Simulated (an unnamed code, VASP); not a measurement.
# Cross-check of HfS2 between VASP and the unnamed code

Wanted: the spread between two codes on one cell, functional and k mesh. The cell is taken from a series of runs on this material, whose earlier steps may have relaxed, scaled, displaced or heated it; both programs get it as it stands.

Calculated with the unnamed code; plane waves, with VASP 6.6.1 beside it; PBE with D3(BJ).

## (1) Set-up

The structure is trigonal, space group P-3m1 (No. 164). The conventional cell has a = 3.603 Å, b = 3.603 Å, c = 5.883 Å, α = 90.00°, β = 90.00°, γ = 120.00°. Nearest to S lie 3 Hf at 2.54 Å. Nearest to Hf lie 6 S at 2.54 Å. Farther neighbours and most contacts between anions are not listed.

Structure file:

```cif
data_structure
_symmetry_space_group_name_H-M 'P-3m1'
_symmetry_Int_Tables_number 164
_cell_length_a 3.6030
_cell_length_b 3.6030
_cell_length_c 5.8835
_cell_angle_alpha 90.000
_cell_angle_beta 90.000
_cell_angle_gamma 120.000
_cell_volume 66.14
loop_
_atom_site_label
_atom_site_type_symbol
_atom_site_symmetry_multiplicity
_atom_site_Wyckoff_symbol
_atom_site_fract_x
_atom_site_fract_y
_atom_site_fract_z
_atom_site_occupancy
S1 S 2 d 0.66667 0.33333 0.75163 1
Hf1 Hf 1 a 0.00000 0.00000 0.00000 1
```

## (2) the unnamed code: zone-centre phonons, PBE with D3(BJ)

The unnamed code runs on its PAW soft_1 files.

Second derivatives magnify differences that forces hide, and they need a tight electronic threshold.

input.yaml

```yaml
crystal:
  lattice:
    - [3.6029620752, 0.0, 0.0]
    - [-1.8014810376, 3.120256686, 0.0]
    - [0.0, 0.0, 5.8834769269]
  atoms:
    - { symbol: S, position: [0.6666666667, 0.3333333333, 0.7516344003] }
    - { symbol: S, position: [0.3333333333, 0.6666666667, 0.2483655997] }
    - { symbol: Hf, position: [0.0, 0.0, 0.0] }
kpoints:
  mp_grid: { grid: [12, 12, 8] }
hamiltonian:
  xc: pbe
  dispersion: d3bj
  pseudopotentials: { kind: paw, paw: { folder: soft_1 } }
scf:
  occupations: { method: fixed }
output:
  eigenvalues: true
phonons:
  method: dfpt
  dielectric: true
  rigid_motions: translations
```

Command:

```sh
> dft run input.yaml --threads 4 --pin off --max-ram 10240MiB --backend cpu --events-out ev --progress --plain --runs-dir out
```

Numbers of over 12 decimals in the logs are rounded to 6 here.

Log:

```text
Engine: dft, aarch64-unknown-linux-gnu
Pseudopotentials: kind: paw
Pseudopotential: S, paw, valence charge 6, recommended cutoff 420 eV (normal), soft_1/S.paw
Pseudopotential: Hf, paw, valence charge 26, recommended cutoff 420 eV (normal), soft_1/Hf.paw
Functional definition: PBE
  parameter kappa = 0.804
  parameter beta = 0.066725
  exchange = pbe_x(kappa = kappa, mu = beta*pi^2/3)
  correlation = pbe_c(beta = beta)
Crystal: 3 atoms, lattice volume = 66.143 Å³
Basis set: ecut = 420 eV, 1291 PW (Γ), exchange–correlation on 50×50×80 points (8 copies of the dense FFT grid, shifted against one another)
Bands: 23, of which v1, the nominal top of the filled ones, is band 19 counted from 1 (18 counted from 0)
Symmetry: 12 space group operations
k-points: 320 of 1152 (irreducible under 2 space group operations, time reversal used)
Non-local potential: S, projectors of the file, l = 0: 2, l = 1: 2, l = 2: 1
Non-local potential: Hf, projectors of the file, l = 0: 3, l = 1: 2, l = 2: 2, l = 3: 3
PAW form: soft (Blöchl's): semilocal exchange-correlation on the pseudo side does not see the compensation charge
PAW one-centre angular grid: S, 110 points (default); XC on 64 Gauss nodes
PAW one-centre angular grid: Hf, 590 points (default); XC on 64 Gauss nodes
Initial density: superposition of atomic densities (chi_scale 0.1, normalization cell, long waves kept (reshape's long-wave potential 0.08 eV rms))
Initial wavefunctions: pseudopotential atomic-orbital guess
Functional: x = pbe(κ = 0.804, μ = 0.219515), c = pbe(β = 0.066725)
SCF iter   1: F=—  HF=-17533.603152 eV  |F-HF|=—  |Δ(HF+E_count)|=         —  Δρ=6.12e-2  dr2=7.46e0  ethr=3.10e-3  ⟨swp⟩=4.8  Hψ=28994  notcnv=0  defer=595
preconditioner: auto → Resta (q_TF=auto, 2.488 Å⁻¹)  ε∞=5.1  [insulator: Δε(μ)=0.346 eV  Ē_g=12.384 eV  n_scr=22 (ndim 8)  ℏωp=25.0 eV  f_vac=0.023  ε∞_Penn≈5.1]
SCF iter   2: F=—  HF=-17532.199192 eV  |F-HF|=—  |Δ(HF+E_count)|=    1.40e0  Δρ=2.42e-2  dr2=6.40e-1  ethr=3.10e-3  ⟨swp⟩=3.1  Hψ=16792  notcnv=0  defer=562
SCF iter   3: F=—  HF=-17532.027265 eV  |F-HF|=—  |Δ(HF+E_count)|=   1.72e-1  Δρ=1.21e-2  dr2=1.40e-1  ethr=1.69e-3  ⟨swp⟩=2.0  Hψ=12805  notcnv=0  defer=618
SCF iter   4: F=—  HF=-17532.000992 eV  |F-HF|=—  |Δ(HF+E_count)|=   2.63e-2  Δρ=5.73e-3  dr2=2.23e-2  ethr=3.68e-4  ⟨swp⟩=2.1  Hψ=14124  notcnv=0  defer=618
SCF iter   5: F=—  HF=-17532.002298 eV  |F-HF|=—  |Δ(HF+E_count)|=   1.31e-3  Δρ=1.95e-3  dr2=2.68e-3  ethr=5.86e-5  ⟨swp⟩=2.0  Hψ=12701  notcnv=0  defer=635
SCF iter   6: F=—  HF=-17532.003861 eV  |F-HF|=—  |Δ(HF+E_count)|=   1.56e-3  Δρ=4.54e-4  dr2=1.73e-4  ethr=7.05e-6  ⟨swp⟩=2.0  Hψ=12805  notcnv=0  defer=635
SCF iter   7: F=—  HF=-17532.004165 eV  |F-HF|=—  |Δ(HF+E_count)|=   3.04e-4  Δρ=1.18e-4  dr2=1.75e-5  ethr=4.54e-7  ⟨swp⟩=2.0  Hψ=13694  notcnv=0  defer=512
SCF iter   8: F=—  HF=-17532.004197 eV  |F-HF|=—  |Δ(HF+E_count)|=   3.22e-5  Δρ=3.04e-5  dr2=6.63e-7  ethr=4.60e-8  ⟨swp⟩=2.0  Hψ=12162  notcnv=0  defer=306
SCF iter   9: F=—  HF=-17532.004197 eV  |F-HF|=—  |Δ(HF+E_count)|=   2.80e-7  Δρ=9.02e-6  dr2=7.34e-8  ethr=1.74e-9  ⟨swp⟩=2.1  Hψ=13467  notcnv=0  defer=100
SCF iter  10: F=—  HF=-17532.004197 eV  |F-HF|=—  |Δ(HF+E_count)|=   1.80e-7  Δρ=2.64e-6  dr2=7.95e-9  ethr=1.93e-10  ⟨swp⟩=2.0  Hψ=12160  notcnv=0  defer=103
SCF iter  11: F=—  HF=-17532.004197 eV  |F-HF|=—  |Δ(HF+E_count)|=   7.91e-9  Δρ=1.18e-6  dr2=1.95e-9  ethr=2.09e-11  ⟨swp⟩=2.0  Hψ=12164  notcnv=0  defer=105
SCF iter  12: F=-17532.004197 eV  HF=-17532.004197 eV  |F-HF|=2.91e-11  |Δ(HF+E_count)|=  3.97e-10  Δρ=2.92e-7  dr2=8.00e-11  ethr=1.00e-12  ⟨swp⟩=10.6  Hψ=55923  notcnv=0
SCF 1 converged in 12 iterations: F = -17532.004197 eV  dr2 = 8.00e-11
  greatest PAW one-centre occupation: 0.999 electrons in one spin orbital (limit 2), on the Hf atom at site 2 (counted from 0), in its partial waves of l = 0
DFPT response loops at Γ: preconditioner auto → Resta (q_TF=auto, 2.488 Å⁻¹)  ε∞=8.0 (no band partly filled); β = 1.00, the filter's whole step (`scf.mixing.beta` (0.50) is not read by the response loops at its default; to damp them type it under 1.00, their step now; it binds the ground state too); Broyden in place of MSR1
── the response to a field inside a basis, on 12×12×8 k-points: an SCF that follows is theirs, and a resumed run solves both again ──
Bands: 20, of which v1, the nominal top of the filled ones, is band 19 counted from 1 (18 counted from 0)
k-points: 312 of 1152 (irreducible under 4 space group operations)
Initial density: handed on by an earlier stage of this run
Initial wavefunctions: pseudopotential atomic-orbital guess (no wavefunctions were taken with the density)
Eigensolver: Dense (312 Hₖ)
SCF iter   1: F=—  HF=-17531.999672 eV  |F-HF|=—  |Δ(HF+E_count)|=         —  Δρ=1.02e-4  dr2=1.17e-6  ethr=1.00e-1
preconditioner: auto → Resta (q_TF=auto, 2.488 Å⁻¹)  ε∞=7.2  [insulator: Δε(μ)=1.016 eV  Ē_g=10.019 eV  n_scr=22 (ndim 8)  ℏωp=25.0 eV  f_vac=0.061  ε∞_Penn≈7.2]
SCF iter   2: F=—  HF=-17531.999671 eV  |F-HF|=—  |Δ(HF+E_count)|=   5.83e-7  Δρ=6.95e-5  dr2=1.56e-6  ethr=3.09e-9
SCF iter   3: F=—  HF=-17531.999671 eV  |F-HF|=—  |Δ(HF+E_count)|=   2.45e-7  Δρ=3.53e-5  dr2=2.19e-7  ethr=3.09e-9
SCF iter   4: F=-17531.999671 eV  HF=-17531.999671 eV  |F-HF|=3.64e-8  |Δ(HF+E_count)|=   2.18e-7  Δρ=1.49e-5  dr2=5.01e-8  ethr=5.77e-10
SCF 1 converged in 4 iterations: F = -17531.999671 eV  dr2 = 5.01e-8
DFPT response loops at Γ: preconditioner auto → Resta (q_TF=auto, 2.488 Å⁻¹)  ε∞=7.7 (no band partly filled); β = 1.00, the filter's whole step (`scf.mixing.beta` (0.50) is not read by the response loops at its default; to damp them type it under 1.00, their step now; it binds the ground state too); Broyden in place of MSR1
SCF converged after 12 iterations
Free energy (F): -17532.004197 eV
Harris-Foulkes:  -17532.004197 eV  (|F-HF|=2.91e-11)
Internal energy: -17532.004197 eV  (E = F + TS)
E sigma→0 (E₀):  -17532.004197 eV
Fermi energy:    8.674781 eV
--- Per-component energies (eV) ---
  E_band       = -223.962277
  E_kinetic    = 616.830670
  E_local      = -9438.444194  (includes V_loc(G=0)·N_el)
  E_nonlocal   = 130.096063
  E_hartree    = 4483.252267
  E_xc         = -444.178613
  E_vxc        = -419.948202  (∫ρ·V_xc dr)
  E_paw        = -8914.887328  (= ΣΔE_a)
  E_vpaw       = -79.001947  (= ΣTr[D̂ρ^β])
  E_aug_tail   = 0.000079  (compensation charges beyond the density's cutoff)
  E_ewald      = -3963.671772
  E_disp       = -1.001369  (pairwise vdW)
  E_smearing   = -0.000000  (= −TS)
  E_closure    = -0.000000  (closes the sum)
  Σ components = -17532.004197   (vs F -17532.004197, Δ=0.00e0)
--- Band table (eV; the first three rows and the last of 320) ---
  k-point 0: bands = [... 15 lower, 5.9104, 8.6098, 8.6098, 8.6632, 10.6384, 10.6384, 11.1634, 13.9841]
  k-point 1: bands = [... 15 lower, 5.9166, 8.3841, 8.5883, 8.5883, 10.6320, 10.6320, 11.2548, 14.0453]
  k-point 2: bands = [... 15 lower, 5.9318, 7.7522, 8.5370, 8.5370, 10.6161, 10.6161, 11.3937, 14.1991]
  k-point 319: bands = [... 15 lower, 5.9218, 6.2749, 6.7192, 7.2561, 11.1838, 11.3697, 12.8117, 14.0484]
--- Phonons (Γ-DFPT): 4 representative perturbations + reference, on 320 of 1152 k-points (Σ response iterations 15) ---
  k mesh reduced under 2 symmetry operations, with k and −k counted as one. Each operation leaves every solved perturbation unchanged. A smaller set is not considered because the run solves the response to a homogeneous field
  ASR residual: 1.608e-4 → 0.000e0 eV/Å²; symmetrization residual: 7.442e-5 eV/Å²
  pairwise dispersion correction: d3bj (s6 = 1.0, s8 = 0.7875, a1 = 0.4289, a2_bohr = 4.4407), with the weights of each atom's references fixed at the reference crystal's, and the forces and stress that the weights' published response gives there kept as a pressure on the atom's counted neighbours (hamiltonian.dispersion)
  ASR residual per site (eV/Å²): 6.19e-5 6.19e-5 1.61e-4
  Γ frequencies (cm⁻¹): 0.00 0.00 0.00 149.17 149.17 255.29 255.29 305.43 328.53
  ε∞ (high-frequency dielectric tensor):
       10.489036     0.000000     0.000000
        0.000000    10.489036    -0.000000
        0.000000    -0.000000     5.424367
  ε⁰ (static dielectric tensor: ions relaxed, cell fixed):
       42.360437    -0.000000     0.000000
       -0.000000    42.360437    -0.000000
        0.000000    -0.000000     6.040262
  ε⁰ − ε∞ (ionic part):
       31.871400    -0.000000     0.000000
       -0.000000    31.871400    -0.000000
        0.000000    -0.000000     0.615895
  softest optical mode at Γ: 149.17 cm⁻¹; the repairs (sum rule, projections) moved no ω² at Γ by more than (2.49 cm⁻¹)²
  Born effective charges Z* (e; rows j = field, columns β = displacement):
    site 0:
        -3.35290    0.00000   -0.00000
         0.00000   -3.35290    0.00000
        -0.00000    0.00000   -0.95437
    site 1:
        -3.35290    0.00000    0.00000
        -0.00000   -3.35290    0.00000
        -0.00000    0.00000   -0.95437
    site 2:
         6.70580    0.00000   -0.00000
        -0.00000    6.70580   -0.00000
         0.00000   -0.00000    1.90874
  Z* charge neutrality: 4.592e-3 e pre-enforcement
  solved inside a basis spanned on kpoints, on 12×12×8 k-points, its susceptibility summed on 16×16×8: ε∞ is read to err by 3.9e-2, Z* by 4.9e-2 e (field_mesh: kpoints solves on kpoints); Z* is corrected for what the basis lacks
  optical modes at Γ without the LO–TO term, one row a degenerate level:
      ω (cm⁻¹)  modes    IR ((D/Å)²/amu)
        149.17      2            43.9842
        255.29      2             0.0000
        305.43      1             1.7818
        328.53      1             0.0000
  optical modes at Γ + LO–TO along q̂ = [1.0000, 0.0000, 0.0000]:
      ω (cm⁻¹)  modes    IR ((D/Å)²/amu)
        149.17      1            21.9921
        255.29      2             0.0000
[...]
optical modes at Γ + LO–TO along q̂ = [0.0000, 1.0000, 0.0000]:
      ω (cm⁻¹)  modes    IR ((D/Å)²/amu)
[...]
255.29      2             0.0000
        299.77      1            21.9921
        305.43      1             1.7818
        328.53      1             0.0000
  optical modes at Γ + LO–TO along q̂ = [0.0000, 0.0000, 1.0000]:
      ω (cm⁻¹)  modes    IR ((D/Å)²/amu)
        149.17      2            43.9842
        255.29      2             0.0000
        322.30      1             1.7818
        328.53      1             0.0000
```

It took 2.1 min on 4 threads of Arm Neoverse V2, shared host; peak memory 2 GiB.

[end of part 1 of 2]

[Lines on the potential files, build, host, timing and source positions are cut from VASP's logs without a mark.]

[Logs are printed without paths, hosts, clocks, repeated set-up lines and the standing remarks that a program may print on its own settings, such as how far it seeks lower states.]

[Hosts, paths, dates, database ids (printed as entryN), source tags and the programs' standing remarks are cut or masked in the printed files.]

[VASP runs that did not converge can be left out without a line of their own.]
